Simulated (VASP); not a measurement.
# ScIr2 (Fd-3m) in VASP: a series of runs, part 2 of 2

VASP 6.6.1. The steps go on from the part before.

**3. Single point, r2SCAN (17.10 Å³/atom)**

This run uses another cell than the first one, of 17.10 Å³/atom.

Contents of POSCAR:

```
ScIr2
1.0
    0.0000000000      3.7159010470      3.7159010470
    3.7159010470      0.0000000000      3.7159010470
    3.7159010470      3.7159010470      0.0000000000
Sc Ir
2 4
Direct
    0.5000000000      0.5000000000      0.5000000000
    0.7500000000      0.7500000000      0.7500000000
    0.1250000000      0.1250000000      0.1250000000
    0.6250000000      0.1250000000      0.1250000000
    0.1250000000      0.1250000000      0.6250000000
    0.1250000000      0.6250000000      0.1250000000
```

Contents of INCAR.step1:

```
SYSTEM = ScIr2
PREC = Accurate
ENCUT = 520
ISMEAR = 0
SIGMA = 0.1
LREAL = .False.
LASPH = .True.
NELM = 100
NBANDS = 38
GGA = PE
ALGO = Normal
EDIFF = 1E-4
LWAVE = .True.
LCHARG = .False.
```

Contents of INCAR.step2:

```
SYSTEM = ScIr2
PREC = Accurate
ENCUT = 520
EDIFF = 1E-6
ISMEAR = 0
SIGMA = 0.1
LREAL = .False.
LASPH = .True.
NELM = 100
ALGO = Normal
ISIF = 2
LWAVE = .False.
LCHARG = .False.
METAGGA = R2SCAN
LMIXTAU = .True.
NBANDS = 38
ISTART = 1
```

Contents of KPOINTS:

```
regular mesh
0
Gamma
  8 8 8
  0 0 0
```

Potentials or basis: VASP PAW PBE potentials, release 64 (Sc_sv, Ir).

Launch:

```sh
> cat potpaw_PBE.64/Sc_sv/POTCAR potpaw_PBE.64/Ir/POTCAR > POTCAR
> cp INCAR.step1 INCAR
> mpirun -np 1 vasp_std > vasp.out
> cp INCAR.step2 INCAR
> mpirun -np 1 vasp_std > vasp.out
```

OUTCAR:

```text
SYSTEM = ScIr2
   PREC = Accurate
   ENCUT = 520
   EDIFF = 1E-6
   ISMEAR = 0
   LREAL = .False.
   LASPH = .True.
   NELM = 100
   ISIF = 2
   METAGGA = R2SCAN
   ISTART = 1

 ion  position               nearest neighbor table
   1  0.500  0.500  0.500-   3 3.08   5 3.08   6 3.08   3 3.08   4 3.08   5 3.08   3 3.08   4 3.08
                             6 3.08   4 3.08   5 3.08   6 3.08   2 3.22   2 3.22   2 3.22   2 3.22
   2  0.750  0.750  0.750-   3 3.08   4 3.08   6 3.08   3 3.08   4 3.08   5 3.08   3 3.08   5 3.08
                             6 3.08   4 3.08   5 3.08   6 3.08   1 3.22   1 3.22   1 3.22   1 3.22
   3  0.125  0.125  0.125-   4 2.63   5 2.63   6 2.63   5 2.63   6 2.63   4 2.63   1 3.08   2 3.08
                             1 3.08   2 3.08   1 3.08   2 3.08
   4  0.625  0.125  0.125-   3 2.63   5 2.63   6 2.63   3 2.63   5 2.63   6 2.63   2 3.08   1 3.08
                             2 3.08   1 3.08   1 3.08   2 3.08
   5  0.125  0.125  0.625-   3 2.63   3 2.63   4 2.63   6 2.63   6 2.63   4 2.63   1 3.08   2 3.08
                             1 3.08   2 3.08   1 3.08   2 3.08
   6  0.125  0.625  0.125-   3 2.63   5 2.63   3 2.63   4 2.63   5 2.63   4 2.63   1 3.08   2 3.08
                             1 3.08   2 3.08   1 3.08   2 3.08

  LATTYP: Found a face centered cubic cell.
 ALAT       =     7.4318020940

  Lattice vectors:

 A1 = (   0.0000000000,   3.7159010470,   3.7159010470)
 A2 = (   3.7159010470,   0.0000000000,   3.7159010470)
 A3 = (   3.7159010470,   3.7159010470,   0.0000000000)

Analysis of symmetry for initial positions (statically):
=====================================================================
 Subroutine PRICEL returns:
 Original cell was already a primitive cell.

 Routine SETGRP: Setting up the symmetry group for a
 face centered cubic supercell.

 Subroutine GETGRP returns: Found 48 space group operations
 (whereof 24 operations were pure point group operations)
 out of a pool of 48 trial point group operations.

The static configuration has the point symmetry T_d .
 The point group associated with its full space group is O_h .

Analysis of symmetry for dynamics (positions and initial velocities):
=====================================================================
 Subroutine PRICEL returns:
 Original cell was already a primitive cell.

 Routine SETGRP: Setting up the symmetry group for a
 face centered cubic supercell.

 Subroutine GETGRP returns: Found 48 space group operations
 (whereof 24 operations were pure point group operations)
 out of a pool of 48 trial point group operations.

The dynamic configuration has the point symmetry T_d .
 The point group associated with its full space group is O_h .

 Subroutine INISYM returns: Found 48 space group operations
 (whereof 24 operations are pure point group operations),
 and found     1 'primitive' translations

----------------------------------------------------------------------------------------

                                     Primitive cell

  volume of cell :     102.6177

  direct lattice vectors                    reciprocal lattice vectors
     0.000000000  3.715901047  3.715901047    -0.134556866  0.134556866  0.134556866
     3.715901047  0.000000000  3.715901047     0.134556866 -0.134556866  0.134556866
     3.715901047  3.715901047  0.000000000     0.134556866  0.134556866 -0.134556866

  length of vectors
[... 42 lines left out ...]

 Found     29 irreducible k-points:

 Following reciprocal coordinates:
            Coordinates               Weight
  0.000000  0.000000  0.000000      1.000000
  0.125000  0.000000  0.000000      8.000000
  0.250000  0.000000  0.000000      8.000000
  0.375000  0.000000  0.000000      8.000000
  0.500000  0.000000  0.000000      4.000000
  0.125000  0.125000  0.000000      6.000000
[... 16 lines left out ...]
  0.500000  0.250000  0.125000     48.000000
 -0.375000  0.250000  0.125000     24.000000
 [... further k-points ...]
   k-points           NKPTS =     29   k-points in BZ     NKDIM =     29   number of bands    NBANDS=     38
   number of dos      NEDOS =    301   number of ions     NIONS =      6
   total plane-waves  NPLWV =  64000
   dimension x,y,z NGX =    40 NGY =   40 NGZ =   40
   dimension x,y,z NGXF=    80 NGYF=   80 NGZF=   80
   ions per type =               2   4
   NGX,Y,Z   is equivalent  to a cutoff of  12.65, 12.65, 12.65 a.u.
   NGXF,Y,Z  is equivalent  to a cutoff of  25.31, 25.31, 25.31 a.u.
 SYSTEM =  ScIr2
   PREC   = accura    normal or accurate (medium, high low for compatibility)
   ISTART =      1    job   : 0-new  1-cont  2-samecut
   ICHARG =      0    charge: 1-file 2-atom 10-const
   ISPIN  =      1    spin polarized calculation?
   LNONCOLLINEAR =      F non collinear calculations
   LSORBIT =      F    spin-orbit coupling
   LASPH  =      T    aspherical Exc in radial PAW
   ENCUT  =  520.0 eV  38.22 Ry    6.18 a.u.   9.77  9.77  9.77*2*pi/ulx,y,z
   NELM   =    100;   NELMIN=  2; NELMDL=  0     # of ELM steps
   EDIFF  = 0.1E-05   stopping-criterion for ELM
   LREAL  =      F    real-space projection
[... 7 lines left out ...]
   TEBEG  =    0.0;   TEEND  =   0.0 temperature during run
   PSTRESS=    0.0 pullay stress
   NELECT =      58.0000    total number of electrons
   NUPDOWN=      -1.0000    fix difference up-down
   EMIN   =  10.00;   EMAX   =-10.00  energy-range for DOS
   EFERMI =   0.00;   METHOD = LEGACY
   ISMEAR =     0;   SIGMA  =   0.10  broadening in eV -4-tet -1-fermi 0-gaus
   EFERMI_NEDOS =   21; number of points for ismear=-14 and -15
   IALGO  =     38    algorithm
   IMIX   =      4    mixing-type and parameters
     AMIX     =   0.40;   BMIX     =  1.00
     AMIX_MAG =   1.60;   BMIX_MAG =  1.00
  volume/ion in A,a.u.               =      17.10       115.42
  Fermi-wavevector in a.u.,A,eV,Ry     =   1.353557  2.557853 24.927475  1.832118
  Thomas-Fermi vector in A             =   2.480803
   LORBIT       =      0    0 simple, 1 ext, 2 COOP (PROOUT), +10 PAW based schemes
   METAGGA = R2SCAN    functional components
   LHFCALC =     F    Hartree Fock is set to
   AEXX    =    0.0000 exact exchange contribution
   IVDW    =     0    specifies the selected vdW correction
   LEPSILON=     F    determine dielectric tensor
   LRPA    =     F    only Hartree local field effects (RPA)
 non-spin polarized calculation
 Gauss-broadening in eV      SIGMA  =   0.10
  energy-cutoff  :      520.00
  volume of cell :      102.62
 maximum number of plane-waves:      2788
   NGX = 19   NGY = 19   NGZ = 19

 number of electron      58.0000003 magnetization

 Free energy of the ion-electron system (eV)
  ---------------------------------------------------
  ext. energy  EPLUGINS =         0.00000000
  ---------------------------------------------------
  free energy    TOTEN  =      -237.13777167 eV

  energy without entropy =     -237.12026901  energy(sigma->0) =     -237.12902034

 E-fermi :   7.2068     XC(G=0): -13.3361

 val. band max:        7.2045084821   @ k =   0.2500   0.2500   0.0000
 cond. band min:       7.2105700125   @ k =   0.1250   0.1250   0.0000
 fundamental gap:      0.0060615304
 Fermi energy:         7.2068185421

 k-point     1 :       0.0000    0.0000    0.0000
  band No.  band energies     occupation
      1     -44.8434      2.00000
      2     -44.7978      2.00000
      3     -22.5255      2.00000
      4     -22.5255      2.00000
      5     -22.5255      2.00000
      6     -22.4026      2.00000
[... 973 lines left out ...]
     37       9.7674      0.00000
     38       9.9743      0.00000

 [... further k-points ...]

------------------------ aborting loop because EDIFF is reached ----------------------------------------

  FORCE on cell =-STRESS in cart. coord.  units (eV):
  Direction    XX          YY          ZZ          XY          YZ          ZX
  --------------------------------------------------------------------------------------
  -------------------------------------------------------------------------------------
  Total       -3.4033220     -3.4033220     -3.4033220      0.0000000     -0.0000000      0.0000000
  in kB      -53.1362871    -53.1362871    -53.1362871      0.0000000     -0.0000000      0.0000000
  external PRESSURE =     -53.1362871 kB  Pullay stress =       0.0000000 kB

 VOLUME and BASIS-vectors are now :
 -----------------------------------------------------------------------------
  energy-cutoff  :      520.00
  volume of cell :      102.62
      direct lattice vectors                 reciprocal lattice vectors
     0.000000000  3.715901047  3.715901047    -0.134556866  0.134556866  0.134556866
     3.715901047  0.000000000  3.715901047     0.134556866 -0.134556866  0.134556866
     3.715901047  3.715901047  0.000000000     0.134556866  0.134556866 -0.134556866

 POSITION                                       TOTAL-FORCE (eV/Angst)
 -----------------------------------------------------------------------------------
      3.71590      3.71590      3.71590        -0.000000     -0.000000     -0.000000
      5.57385      5.57385      5.57385         0.000000      0.000000      0.000000
      0.92898      0.92898      0.92898        -0.000000      0.000000      0.000000
      0.92898      2.78693      2.78693        -0.000000      0.000000      0.000000
      2.78693      2.78693      0.92898        -0.000000      0.000000      0.000000
      2.78693      0.92898      2.78693        -0.000000      0.000000      0.000000
 -----------------------------------------------------------------------------------
    total drift:                               -0.000000     -0.000000      0.000000

  FREE ENERGIE OF THE ION-ELECTRON SYSTEM (eV)
  ---------------------------------------------------
  free  energy   TOTEN  =      -237.1377716742 eV

  energy  without entropy=     -237.1202690057  energy(sigma->0) =     -237.12902034
```

Run time: 5.4 min. Hardware: 1 thread of AMD EPYC 9R45 (Zen 5), shared host; peak memory 0.28 GiB.

Results:

* Free energy: -237.1378 eV
* Pressure: -5.3 GPa
* Band gap on the k mesh: zero (bands 29 and 30 overlap by 0.63 eV)

Caveat: the cell stands under tension; the PAW data sets were made with another functional, which shifts forces and pressure a little; spin-orbit coupling is left out, which moves the levels of the heavy elements.

**4. Single point, r2SCAN (17.60 Å³/atom)**

This run uses another cell than the first one, of 17.60 Å³/atom.

Edit POSCAR of step 3 so:

```diff
@@ -2,5 +2,5 @@
 1.0
-    0.0000000000      3.7159010470      3.7159010470
-    3.7159010470      0.0000000000      3.7159010470
-    3.7159010470      3.7159010470      0.0000000000
+    0.0000000000      3.7516330568      3.7516330568
+    3.7516330568      0.0000000000      3.7516330568
+    3.7516330568      3.7516330568      0.0000000000
 Sc Ir
```

Contents of INCAR.step1:

```
SYSTEM = ScIr2
PREC     = Accurate       ! precision mode
ENCUT    = 520            ! plane-wave cutoff, eV
ISMEAR   = 0              ! smearing method
SIGMA    = 0.1            ! smearing width, eV
LREAL    = .FALSE.        ! projectors in reciprocal space
LASPH    = .TRUE.         ! aspherical terms in the spheres
NELM     = 80             ! most SCF steps
NBANDS   = 38             ! bands
GGA      = PE             ! functional
ALGO     = Normal         ! electronic algorithm
EDIFF    = 1E-4           ! SCF threshold, eV
LWAVE    = .TRUE.         ! write WAVECAR
LCHARG   = .FALSE.        ! write CHGCAR
```

Contents of INCAR.step2:

```
SYSTEM = ScIr2
PREC     = Accurate       ! precision mode
ENCUT    = 520            ! plane-wave cutoff, eV
EDIFF    = 1E-6           ! SCF threshold, eV
ISMEAR   = 0              ! smearing method
SIGMA    = 0.1            ! smearing width, eV
LREAL    = .FALSE.        ! projectors in reciprocal space
LASPH    = .TRUE.         ! aspherical terms in the spheres
NELM     = 80             ! most SCF steps
ALGO     = Normal         ! electronic algorithm
ISIF     = 2              ! what is computed and relaxed
LWAVE    = .FALSE.        ! write WAVECAR
LCHARG   = .TRUE.         ! write CHGCAR
METAGGA  = R2SCAN         ! meta-GGA
LMIXTAU  = .TRUE.       
LELF     = .TRUE.         ! ELF
LVHAR    = .TRUE.       
NBANDS   = 38             ! bands
ISTART   = 1
```

Contents of KPOINTS:

```
Automatic mesh
0
G
  8 8 8
  0 0 0
```

Launch:

```sh
> cat potpaw_PBE.64/Sc_sv/POTCAR potpaw_PBE.64/Ir/POTCAR > POTCAR
> cp INCAR.step1 INCAR
> mpirun -np 1 vasp_std > vasp.out
> cp INCAR.step2 INCAR
> mpirun -np 1 vasp_std > vasp.out
```

Run time: 5.6 min. Hardware: 1 thread of AMD EPYC 9R45 (Zen 5), shared host; peak memory 0.28 GiB.

It converged, with:

| Property | Result |
| --- | --- |
| Free energy | -236.9851 eV |
| Pressure | -11.0 GPa |
| Band gap on the k mesh | zero (bands 29 and 30 overlap by 0.60 eV) |

Levels at points of the mesh, in eV from the Fermi level:
```
           k point  band 27  band 28  band 29  band 30  band 31  band 32
(0.00, 0.00, 0.00)    -0.46    -0.46    -0.28    -0.28    -0.28     1.23
(0.50, 0.00, 0.00)    -0.73    -0.28    -0.28     0.93     0.93     1.06
(0.50, 0.50, 0.00)    -0.62    -0.62    -0.51    -0.51     0.52     0.52
```

Caveat: the cell stands under tension; the PAW data sets were made with another functional, which shifts forces and pressure a little; spin-orbit coupling is left out, which moves the levels of the heavy elements.

**5. Single point, r2SCAN (18.27 Å³/atom)**

This run uses another cell than the first one, of 18.27 Å³/atom.

Edit POSCAR of step 4 so:

```diff
@@ -2,5 +2,5 @@
 1.0
-    0.0000000000      3.7516330568      3.7516330568
-    3.7516330568      0.0000000000      3.7516330568
-    3.7516330568      3.7516330568      0.0000000000
+    0.0000000000      3.7982419599      3.7982419599
+    3.7982419599      0.0000000000      3.7982419599
+    3.7982419599      3.7982419599      0.0000000000
 Sc Ir
```

Contents of INCAR.step1:

```
  PREC = Accurate
  ENCUT = 520
  ISMEAR = 0
  SIGMA = 0.1
  LREAL = False
  LASPH = True
  NELM = 80
  NBANDS = 38
  GGA = PE
  ALGO = Normal
  EDIFF = 1E-4
  LWAVE = True
  LCHARG = False
```

Contents of INCAR.step2:

```
  PREC = Accurate
  ENCUT = 520
  EDIFF = 1E-6
  ISMEAR = 0
  SIGMA = 0.1
  LREAL = False
  LASPH = True
  NELM = 80
  ALGO = Normal
  ISIF = 2
  LWAVE = False
  LCHARG = False
  METAGGA = R2SCAN
  LMIXTAU = True
  NBANDS = 38
  ISTART = 1
```

Contents of KPOINTS:

```
regular mesh
0
Gamma
  8 8 8
```

Launch:

```sh
> cat potpaw_PBE.64/Sc_sv/POTCAR potpaw_PBE.64/Ir/POTCAR > POTCAR
> cp INCAR.step1 INCAR
> mpirun -np 1 vasp_std > vasp.out
> cp INCAR.step2 INCAR
> mpirun -np 1 vasp_std > vasp.out
```

Wall time 5.5 min (1 thread of AMD EPYC 9R45 (Zen 5), shared host); peak memory 0.28 GiB.

Results (log left out):

| Quantity | Value |
| --- | --- |
| Free energy | -236.6338 eV |
| Pressure | -17.1 GPa |
| Band gap on the k mesh | zero (bands 29 and 30 overlap by 0.57 eV) |

Levels at points of the mesh, in eV from the Fermi level:
```csv
k point,band 27,band 28,band 29,band 30,band 31,band 32
"(0.00, 0.00, 0.00)",-0.41,-0.41,-0.25,-0.25,-0.25,1.17
"(0.50, 0.00, 0.00)",-0.70,-0.28,-0.28,0.91,0.91,1.02
"(0.50, 0.50, 0.00)",-0.59,-0.59,-0.49,-0.49,0.50,0.50
```

Caveat: the cell stands under tension; the PAW data sets were made with another functional, which shifts forces and pressure a little; spin-orbit coupling is left out, which moves the levels of the heavy elements.

**6. Summary**

| potentials or basis | cell | cutoff (eV) | gap on the mesh (eV) | pressure (GPa) |
| --- | --- | --- | --- | --- |
| VASP PAW PBE potentials, release 64 (Sc_sv, Ir_sv_GW) | a = 5.204 Å, angles 60.0°, 6 atoms | 620 | none | -0.1 |
| VASP PAW PBE potentials, release 64 (Sc_sv, Ir) | a = 5.255 Å, angles 60.0°, 6 atoms | 520 | none | -5.3 |
| VASP PAW PBE potentials, release 64 (Sc_sv, Ir) | a = 5.306 Å, angles 60.0°, 6 atoms | 520 | none | -11.0 |
| VASP PAW PBE potentials, release 64 (Sc_sv, Ir) | a = 5.372 Å, angles 60.0°, 6 atoms | 520 | none | -17.1 |

Alike in all rows: task single point; level r2SCAN; no spin polarisation; k mesh 8 × 8 × 8; smearing gaussian 0.1 eV.

Caveats: the PAW data sets were made with another functional, which shifts forces and pressure a little; spin-orbit coupling is left out, which moves the levels of the heavy elements; the cell stands under tension (at least some runs).

Absolute energies hang on the potentials; compare differences alone.

The gap in the log of VASP goes by the Fermi energy; the results here count the filled bands.